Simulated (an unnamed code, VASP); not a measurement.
# Ge (Germanium) in two plane-wave programs, part 2 of 4

Wanted: the spread between two codes on one cell, functional and k mesh. Of the first pair: The structure shown is the start of the unnamed-code relaxation below; VASP solves that cell, so the two are compared at the walk's first step.

VASP 6.6.1 and the unnamed code.

So far: Set-up; the unnamed code: relaxation, r2SCAN.

### Step 3. VASP: single point, r2SCAN, start cell, pair 1

Level of this step: r2SCAN; plane waves and PAW (Ge_d) (VASP).

The same cell, functional, mesh and smearing now go to VASP, with its own data sets.

Lines of VASP's logs that name or quote its potential files are left out.

INCAR reads:

```
SYSTEM = Ge
PREC = Accurate
ENCUT = 450
EDIFF = 1E-06
NELM = 120
ISMEAR = 0
SIGMA = 0.02
LREAL = .FALSE.
ALGO = Normal
METAGGA = R2SCAN
LASPH = .TRUE.
NBANDS = 20
LORBIT = 11
LWAVE = .FALSE.
LCHARG = .FALSE.
ISIF = 2
ISYM = 2
GGA_COMPAT = .FALSE.
EFERMI = MIDGAP
LMIXTAU = .TRUE.
KPAR = 2
```

POSCAR reads:

```
Ge
1.0
   -0.0577530000      2.7811970000      2.8656610000
    2.7811970000     -0.0577530000      2.8656610000
    2.7234440000      2.7234440000      0.0000000000
Ge
2
Direct
    0.4980664147      0.4980664147      0.5019093513
    0.7519336725      0.7519336725      0.7480420935
```

KPOINTS reads:

```
Points of the shifted mesh
1728
Reciprocal
 0.0416666667  0.0416666667  0.0416666667 1
 0.0416666667  0.0416666667  0.1250000000 1
 0.0416666667  0.0416666667  0.2083333333 1
 0.0416666667  0.0416666667  0.2916666667 1
 0.0416666667  0.0416666667  0.3750000000 1
 0.0416666667  0.0416666667  0.4583333333 1
 0.0416666667  0.0416666667  0.5416666667 1
 0.0416666667  0.0416666667  0.6250000000 1
 0.0416666667  0.0416666667  0.7083333333 1
 0.0416666667  0.0416666667  0.7916666667 1
 0.0416666667  0.0416666667  0.8750000000 1
 0.0416666667  0.0416666667  0.9583333333 1
 0.0416666667  0.1250000000  0.0416666667 1
 0.0416666667  0.1250000000  0.1250000000 1
 0.0416666667  0.1250000000  0.2083333333 1
 0.0416666667  0.1250000000  0.2916666667 1
 0.0416666667  0.1250000000  0.3750000000 1
 0.0416666667  0.1250000000  0.4583333333 1
 0.0416666667  0.1250000000  0.5416666667 1
 0.0416666667  0.1250000000  0.6250000000 1
 0.0416666667  0.1250000000  0.7083333333 1
 0.0416666667  0.1250000000  0.7916666667 1
 0.0416666667  0.1250000000  0.8750000000 1
 0.0416666667  0.1250000000  0.9583333333 1
 0.0416666667  0.2083333333  0.0416666667 1
 0.0416666667  0.2083333333  0.1250000000 1
 0.0416666667  0.2083333333  0.2083333333 1
 0.0416666667  0.2083333333  0.2916666667 1
 0.0416666667  0.2083333333  0.3750000000 1
 0.0416666667  0.2083333333  0.4583333333 1
 0.0416666667  0.2083333333  0.5416666667 1
 0.0416666667  0.2083333333  0.6250000000 1
 0.0416666667  0.2083333333  0.7083333333 1
 0.0416666667  0.2083333333  0.7916666667 1
 0.0416666667  0.2083333333  0.8750000000 1
 0.0416666667  0.2083333333  0.9583333333 1
 0.0416666667  0.2916666667  0.0416666667 1
 0.0416666667  0.2916666667  0.1250000000 1
 0.0416666667  0.2916666667  0.2083333333 1
 0.0416666667  0.2916666667  0.2916666667 1
 0.0416666667  0.2916666667  0.3750000000 1
 0.0416666667  0.2916666667  0.4583333333 1
 0.0416666667  0.2916666667  0.5416666667 1
 0.0416666667  0.2916666667  0.6250000000 1
 0.0416666667  0.2916666667  0.7083333333 1
 0.0416666667  0.2916666667  0.7916666667 1
 0.0416666667  0.2916666667  0.8750000000 1
 0.0416666667  0.2916666667  0.9583333333 1
 0.0416666667  0.3750000000  0.0416666667 1
 0.0416666667  0.3750000000  0.1250000000 1
 0.0416666667  0.3750000000  0.2083333333 1
 0.0416666667  0.3750000000  0.2916666667 1
 0.0416666667  0.3750000000  0.3750000000 1
 0.0416666667  0.3750000000  0.4583333333 1
 0.0416666667  0.3750000000  0.5416666667 1
 0.0416666667  0.3750000000  0.6250000000 1
 0.0416666667  0.3750000000  0.7083333333 1
 0.0416666667  0.3750000000  0.7916666667 1
 0.0416666667  0.3750000000  0.8750000000 1
 0.0416666667  0.3750000000  0.9583333333 1
 0.0416666667  0.4583333333  0.0416666667 1
 0.0416666667  0.4583333333  0.1250000000 1
 0.0416666667  0.4583333333  0.2083333333 1
 0.0416666667  0.4583333333  0.2916666667 1
 0.0416666667  0.4583333333  0.3750000000 1
 0.0416666667  0.4583333333  0.4583333333 1
 0.0416666667  0.4583333333  0.5416666667 1
 0.0416666667  0.4583333333  0.6250000000 1
 0.0416666667  0.4583333333  0.7083333333 1
 0.0416666667  0.4583333333  0.7916666667 1
 0.0416666667  0.4583333333  0.8750000000 1
 0.0416666667  0.4583333333  0.9583333333 1
 0.0416666667  0.5416666667  0.0416666667 1
 0.0416666667  0.5416666667  0.1250000000 1
 0.0416666667  0.5416666667  0.2083333333 1
 0.0416666667  0.5416666667  0.2916666667 1
 0.0416666667  0.5416666667  0.3750000000 1
 0.0416666667  0.5416666667  0.4583333333 1
 0.0416666667  0.5416666667  0.5416666667 1
 0.0416666667  0.5416666667  0.6250000000 1
 0.0416666667  0.5416666667  0.7083333333 1
 0.0416666667  0.5416666667  0.7916666667 1
 0.0416666667  0.5416666667  0.8750000000 1
 0.0416666667  0.5416666667  0.9583333333 1
 0.0416666667  0.6250000000  0.0416666667 1
 0.0416666667  0.6250000000  0.1250000000 1
 0.0416666667  0.6250000000  0.2083333333 1
 0.0416666667  0.6250000000  0.2916666667 1
 0.0416666667  0.6250000000  0.3750000000 1
 0.0416666667  0.6250000000  0.4583333333 1
 0.0416666667  0.6250000000  0.5416666667 1
 0.0416666667  0.6250000000  0.6250000000 1
 0.0416666667  0.6250000000  0.7083333333 1
 0.0416666667  0.6250000000  0.7916666667 1
 0.0416666667  0.6250000000  0.8750000000 1
 0.0416666667  0.6250000000  0.9583333333 1
 0.0416666667  0.7083333333  0.0416666667 1
 0.0416666667  0.7083333333  0.1250000000 1
 0.0416666667  0.7083333333  0.2083333333 1
 0.0416666667  0.7083333333  0.2916666667 1
 0.0416666667  0.7083333333  0.3750000000 1
 0.0416666667  0.7083333333  0.4583333333 1
 0.0416666667  0.7083333333  0.5416666667 1
 0.0416666667  0.7083333333  0.6250000000 1
 0.0416666667  0.7083333333  0.7083333333 1
 0.0416666667  0.7083333333  0.7916666667 1
 0.0416666667  0.7083333333  0.8750000000 1
 0.0416666667  0.7083333333  0.9583333333 1
 0.0416666667  0.7916666667  0.0416666667 1
 0.0416666667  0.7916666667  0.1250000000 1
 0.0416666667  0.7916666667  0.2083333333 1
 0.0416666667  0.7916666667  0.2916666667 1
[... 1390 lines left out ...]
 0.8750000000  0.4583333333  0.1250000000 1
 0.8750000000  0.4583333333  0.2083333333 1
 0.8750000000  0.4583333333  0.2916666667 1
 0.8750000000  0.4583333333  0.3750000000 1
 0.8750000000  0.4583333333  0.4583333333 1
 0.8750000000  0.4583333333  0.5416666667 1
 0.8750000000  0.4583333333  0.6250000000 1
 0.8750000000  0.4583333333  0.7083333333 1
 0.8750000000  0.4583333333  0.7916666667 1
 0.8750000000  0.4583333333  0.8750000000 1
 0.8750000000  0.4583333333  0.9583333333 1
 0.8750000000  0.5416666667  0.0416666667 1
 0.8750000000  0.5416666667  0.1250000000 1
 0.8750000000  0.5416666667  0.2083333333 1
 0.8750000000  0.5416666667  0.2916666667 1
 0.8750000000  0.5416666667  0.3750000000 1
 0.8750000000  0.5416666667  0.4583333333 1
 0.8750000000  0.5416666667  0.5416666667 1
 0.8750000000  0.5416666667  0.6250000000 1
 0.8750000000  0.5416666667  0.7083333333 1
 0.8750000000  0.5416666667  0.7916666667 1
 0.8750000000  0.5416666667  0.8750000000 1
 0.8750000000  0.5416666667  0.9583333333 1
 0.8750000000  0.6250000000  0.0416666667 1
 0.8750000000  0.6250000000  0.1250000000 1
 0.8750000000  0.6250000000  0.2083333333 1
 0.8750000000  0.6250000000  0.2916666667 1
 0.8750000000  0.6250000000  0.3750000000 1
 0.8750000000  0.6250000000  0.4583333333 1
 0.8750000000  0.6250000000  0.5416666667 1
 0.8750000000  0.6250000000  0.6250000000 1
 0.8750000000  0.6250000000  0.7083333333 1
 0.8750000000  0.6250000000  0.7916666667 1
 0.8750000000  0.6250000000  0.8750000000 1
 0.8750000000  0.6250000000  0.9583333333 1
 0.8750000000  0.7083333333  0.0416666667 1
 0.8750000000  0.7083333333  0.1250000000 1
 0.8750000000  0.7083333333  0.2083333333 1
 0.8750000000  0.7083333333  0.2916666667 1
 0.8750000000  0.7083333333  0.3750000000 1
 0.8750000000  0.7083333333  0.4583333333 1
 0.8750000000  0.7083333333  0.5416666667 1
 0.8750000000  0.7083333333  0.6250000000 1
 0.8750000000  0.7083333333  0.7083333333 1
 0.8750000000  0.7083333333  0.7916666667 1
 0.8750000000  0.7083333333  0.8750000000 1
 0.8750000000  0.7083333333  0.9583333333 1
 0.8750000000  0.7916666667  0.0416666667 1
 0.8750000000  0.7916666667  0.1250000000 1
 0.8750000000  0.7916666667  0.2083333333 1
 0.8750000000  0.7916666667  0.2916666667 1
 0.8750000000  0.7916666667  0.3750000000 1
 0.8750000000  0.7916666667  0.4583333333 1
 0.8750000000  0.7916666667  0.5416666667 1
 0.8750000000  0.7916666667  0.6250000000 1
 0.8750000000  0.7916666667  0.7083333333 1
 0.8750000000  0.7916666667  0.7916666667 1
 0.8750000000  0.7916666667  0.8750000000 1
 0.8750000000  0.7916666667  0.9583333333 1
 0.8750000000  0.8750000000  0.0416666667 1
 0.8750000000  0.8750000000  0.1250000000 1
 0.8750000000  0.8750000000  0.2083333333 1
 0.8750000000  0.8750000000  0.2916666667 1
 0.8750000000  0.8750000000  0.3750000000 1
 0.8750000000  0.8750000000  0.4583333333 1
 0.8750000000  0.8750000000  0.5416666667 1
 0.8750000000  0.8750000000  0.6250000000 1
 0.8750000000  0.8750000000  0.7083333333 1
 0.8750000000  0.8750000000  0.7916666667 1
 0.8750000000  0.8750000000  0.8750000000 1
 0.8750000000  0.8750000000  0.9583333333 1
 0.8750000000  0.9583333333  0.0416666667 1
 0.8750000000  0.9583333333  0.1250000000 1
 0.8750000000  0.9583333333  0.2083333333 1
 0.8750000000  0.9583333333  0.2916666667 1
 0.8750000000  0.9583333333  0.3750000000 1
 0.8750000000  0.9583333333  0.4583333333 1
 0.8750000000  0.9583333333  0.5416666667 1
 0.8750000000  0.9583333333  0.6250000000 1
 0.8750000000  0.9583333333  0.7083333333 1
 0.8750000000  0.9583333333  0.7916666667 1
 0.8750000000  0.9583333333  0.8750000000 1
 0.8750000000  0.9583333333  0.9583333333 1
 0.9583333333  0.0416666667  0.0416666667 1
 0.9583333333  0.0416666667  0.1250000000 1
 0.9583333333  0.0416666667  0.2083333333 1
 0.9583333333  0.0416666667  0.2916666667 1
 0.9583333333  0.0416666667  0.3750000000 1
 0.9583333333  0.0416666667  0.4583333333 1
 0.9583333333  0.0416666667  0.5416666667 1
 0.9583333333  0.0416666667  0.6250000000 1
 0.9583333333  0.0416666667  0.7083333333 1
 0.9583333333  0.0416666667  0.7916666667 1
 0.9583333333  0.0416666667  0.8750000000 1
 0.9583333333  0.0416666667  0.9583333333 1
 0.9583333333  0.1250000000  0.0416666667 1
 0.9583333333  0.1250000000  0.1250000000 1
 0.9583333333  0.1250000000  0.2083333333 1
 0.9583333333  0.1250000000  0.2916666667 1
 0.9583333333  0.1250000000  0.3750000000 1
 0.9583333333  0.1250000000  0.4583333333 1
 0.9583333333  0.1250000000  0.5416666667 1
 0.9583333333  0.1250000000  0.6250000000 1
 0.9583333333  0.1250000000  0.7083333333 1
 0.9583333333  0.1250000000  0.7916666667 1
 0.9583333333  0.1250000000  0.8750000000 1
 0.9583333333  0.1250000000  0.9583333333 1
 0.9583333333  0.2083333333  0.0416666667 1
 0.9583333333  0.2083333333  0.1250000000 1
 0.9583333333  0.2083333333  0.2083333333 1
 0.9583333333  0.2083333333  0.2916666667 1
 0.9583333333  0.2083333333  0.3750000000 1
 0.9583333333  0.2083333333  0.4583333333 1
 0.9583333333  0.2083333333  0.5416666667 1
 0.9583333333  0.2083333333  0.6250000000 1
 0.9583333333  0.2083333333  0.7083333333 1
 0.9583333333  0.2083333333  0.7916666667 1
 0.9583333333  0.2083333333  0.8750000000 1
 0.9583333333  0.2083333333  0.9583333333 1
 0.9583333333  0.2916666667  0.0416666667 1
 0.9583333333  0.2916666667  0.1250000000 1
 0.9583333333  0.2916666667  0.2083333333 1
 0.9583333333  0.2916666667  0.2916666667 1
 0.9583333333  0.2916666667  0.3750000000 1
 0.9583333333  0.2916666667  0.4583333333 1
 0.9583333333  0.2916666667  0.5416666667 1
 0.9583333333  0.2916666667  0.6250000000 1
 0.9583333333  0.2916666667  0.7083333333 1
 0.9583333333  0.2916666667  0.7916666667 1
 0.9583333333  0.2916666667  0.8750000000 1
 0.9583333333  0.2916666667  0.9583333333 1
 0.9583333333  0.3750000000  0.0416666667 1
 0.9583333333  0.3750000000  0.1250000000 1
 0.9583333333  0.3750000000  0.2083333333 1
 0.9583333333  0.3750000000  0.2916666667 1
 0.9583333333  0.3750000000  0.3750000000 1
 0.9583333333  0.3750000000  0.4583333333 1
 0.9583333333  0.3750000000  0.5416666667 1
 0.9583333333  0.3750000000  0.6250000000 1
 0.9583333333  0.3750000000  0.7083333333 1
 0.9583333333  0.3750000000  0.7916666667 1
 0.9583333333  0.3750000000  0.8750000000 1
 0.9583333333  0.3750000000  0.9583333333 1
 0.9583333333  0.4583333333  0.0416666667 1
 0.9583333333  0.4583333333  0.1250000000 1
 0.9583333333  0.4583333333  0.2083333333 1
 0.9583333333  0.4583333333  0.2916666667 1
 0.9583333333  0.4583333333  0.3750000000 1
 0.9583333333  0.4583333333  0.4583333333 1
 0.9583333333  0.4583333333  0.5416666667 1
 0.9583333333  0.4583333333  0.6250000000 1
 0.9583333333  0.4583333333  0.7083333333 1
 0.9583333333  0.4583333333  0.7916666667 1
 0.9583333333  0.4583333333  0.8750000000 1
 0.9583333333  0.4583333333  0.9583333333 1
 0.9583333333  0.5416666667  0.0416666667 1
 0.9583333333  0.5416666667  0.1250000000 1
 0.9583333333  0.5416666667  0.2083333333 1
 0.9583333333  0.5416666667  0.2916666667 1
 0.9583333333  0.5416666667  0.3750000000 1
 0.9583333333  0.5416666667  0.4583333333 1
 0.9583333333  0.5416666667  0.5416666667 1
 0.9583333333  0.5416666667  0.6250000000 1
 0.9583333333  0.5416666667  0.7083333333 1
 0.9583333333  0.5416666667  0.7916666667 1
 0.9583333333  0.5416666667  0.8750000000 1
 0.9583333333  0.5416666667  0.9583333333 1
 0.9583333333  0.6250000000  0.0416666667 1
 0.9583333333  0.6250000000  0.1250000000 1
 0.9583333333  0.6250000000  0.2083333333 1
 0.9583333333  0.6250000000  0.2916666667 1
 0.9583333333  0.6250000000  0.3750000000 1
 0.9583333333  0.6250000000  0.4583333333 1
 0.9583333333  0.6250000000  0.5416666667 1
 0.9583333333  0.6250000000  0.6250000000 1
 0.9583333333  0.6250000000  0.7083333333 1
 0.9583333333  0.6250000000  0.7916666667 1
 0.9583333333  0.6250000000  0.8750000000 1
 0.9583333333  0.6250000000  0.9583333333 1
 0.9583333333  0.7083333333  0.0416666667 1
 0.9583333333  0.7083333333  0.1250000000 1
 0.9583333333  0.7083333333  0.2083333333 1
 0.9583333333  0.7083333333  0.2916666667 1
 0.9583333333  0.7083333333  0.3750000000 1
 0.9583333333  0.7083333333  0.4583333333 1
 0.9583333333  0.7083333333  0.5416666667 1
 0.9583333333  0.7083333333  0.6250000000 1
 0.9583333333  0.7083333333  0.7083333333 1
 0.9583333333  0.7083333333  0.7916666667 1
 0.9583333333  0.7083333333  0.8750000000 1
 0.9583333333  0.7083333333  0.9583333333 1
 0.9583333333  0.7916666667  0.0416666667 1
 0.9583333333  0.7916666667  0.1250000000 1
 0.9583333333  0.7916666667  0.2083333333 1
 0.9583333333  0.7916666667  0.2916666667 1
 0.9583333333  0.7916666667  0.3750000000 1
 0.9583333333  0.7916666667  0.4583333333 1
 0.9583333333  0.7916666667  0.5416666667 1
 0.9583333333  0.7916666667  0.6250000000 1
 0.9583333333  0.7916666667  0.7083333333 1
 0.9583333333  0.7916666667  0.7916666667 1
 0.9583333333  0.7916666667  0.8750000000 1
 0.9583333333  0.7916666667  0.9583333333 1
 0.9583333333  0.8750000000  0.0416666667 1
 0.9583333333  0.8750000000  0.1250000000 1
 0.9583333333  0.8750000000  0.2083333333 1
 0.9583333333  0.8750000000  0.2916666667 1
 0.9583333333  0.8750000000  0.3750000000 1
 0.9583333333  0.8750000000  0.4583333333 1
 0.9583333333  0.8750000000  0.5416666667 1
 0.9583333333  0.8750000000  0.6250000000 1
 0.9583333333  0.8750000000  0.7083333333 1
 0.9583333333  0.8750000000  0.7916666667 1
 0.9583333333  0.8750000000  0.8750000000 1
 0.9583333333  0.8750000000  0.9583333333 1
 0.9583333333  0.9583333333  0.0416666667 1
 0.9583333333  0.9583333333  0.1250000000 1
 0.9583333333  0.9583333333  0.2083333333 1
 0.9583333333  0.9583333333  0.2916666667 1
 0.9583333333  0.9583333333  0.3750000000 1
 0.9583333333  0.9583333333  0.4583333333 1
 0.9583333333  0.9583333333  0.5416666667 1
 0.9583333333  0.9583333333  0.6250000000 1
 0.9583333333  0.9583333333  0.7083333333 1
 0.9583333333  0.9583333333  0.7916666667 1
 0.9583333333  0.9583333333  0.8750000000 1
 0.9583333333  0.9583333333  0.9583333333 1
```

PAW data sets: Ge_d (PBE family, release 64).

Launch:

```bash
$ mpirun -np 2 vasp_std
```

Log:

```text
[banner, memory and clock lines left out]
running    2 mpi-ranks, on    1 nodes
 distrk:  each k-point on    1 cores,    2 groups
 distr:  one band on    1 cores,    1 groups

 POSCAR found type information on POSCAR Ge
 POSCAR found :  1 types and       2 ions
|                                                                             |
|               ----> ADVICE to this user running VASP <----                  |
|                                                                             |
|     You enforced a specific xc type in the INCAR file but a different       |
|     [... a line on the potential file left out ...]
|     I HOPE YOU KNOW WHAT YOU ARE DOING!                                     |
|                                                                             |

 LDA part: xc-table for (None), standard interpolation
 POSCAR, INCAR and KPOINTS ok, starting setup
 FFT: planning ... GRIDC
 FFT: planning ... GRID_SOFT
 FFT: planning ... GRID
 WAVECAR not read
 entering main loop
       N       E                     dE             d eps       ncg     rms          rms(c)
DAV:   1     0.159987185571E+03    0.15999E+03   -0.14296E+04 74436   0.367E+03
DAV:   2    -0.546164297290E+01   -0.16545E+03   -0.16108E+03 69300   0.574E+02
DAV:   3    -0.296379455704E+02   -0.24176E+02   -0.24024E+02 78032   0.143E+02
DAV:   4    -0.303871083572E+02   -0.74916E+00   -0.74871E+00 77640   0.299E+01
DAV:   5    -0.303995970178E+02   -0.12489E-01   -0.12488E-01 77588   0.418E+00    0.345E+00
DAV:   6    -0.277093692356E+02    0.26902E+01   -0.35376E-01 75584   0.104E+01    0.200E+00
DAV:   7    -0.279096030090E+02   -0.20023E+00   -0.32618E-01 91540   0.843E+00    0.330E-01
DAV:   8    -0.277116656773E+02    0.19794E+00   -0.12853E-01 74728   0.482E+00    0.133E-01
DAV:   9    -0.277036714337E+02    0.79942E-02   -0.70874E-03 73352   0.835E-01    0.111E-01
DAV:  10    -0.277023965752E+02    0.12749E-02   -0.43883E-03 88088   0.111E+00    0.268E-02
DAV:  11    -0.277034145736E+02   -0.10180E-02   -0.21618E-03 70664   0.373E-01    0.207E-02
DAV:  12    -0.277050857780E+02   -0.16712E-02   -0.56711E-04 70108   0.283E-01    0.948E-03
DAV:  13    -0.277051599558E+02   -0.74178E-04   -0.16952E-04 80764   0.118E-01    0.604E-03
DAV:  14    -0.277051998224E+02   -0.39867E-04   -0.17925E-05 68148   0.364E-02    0.317E-03
DAV:  15    -0.277051958905E+02    0.39319E-05   -0.99052E-06 59648   0.262E-02    0.160E-03
DAV:  16    -0.277052059275E+02   -0.10037E-04   -0.38952E-06 56188   0.273E-02    0.369E-04
DAV:  17    -0.277052069261E+02   -0.99859E-06   -0.40051E-07 55544   0.753E-03
   1 F= -.27705207E+02 E0= -.27705207E+02  d E =-.103092E-33
```

[end of part 2 of 4]

[Lines on the potential files, build, host, timing and source positions are cut from VASP's logs without a mark.]

[Logs are printed without paths, hosts, clocks, repeated set-up lines and the standing remarks that a program may print on its own settings, such as how far it seeks lower states.]

[Hosts, paths, dates, database ids (printed as entryN), source tags and the programs' standing remarks are cut or masked in the printed files.]

[VASP runs that did not converge can be left out without a line of their own.]
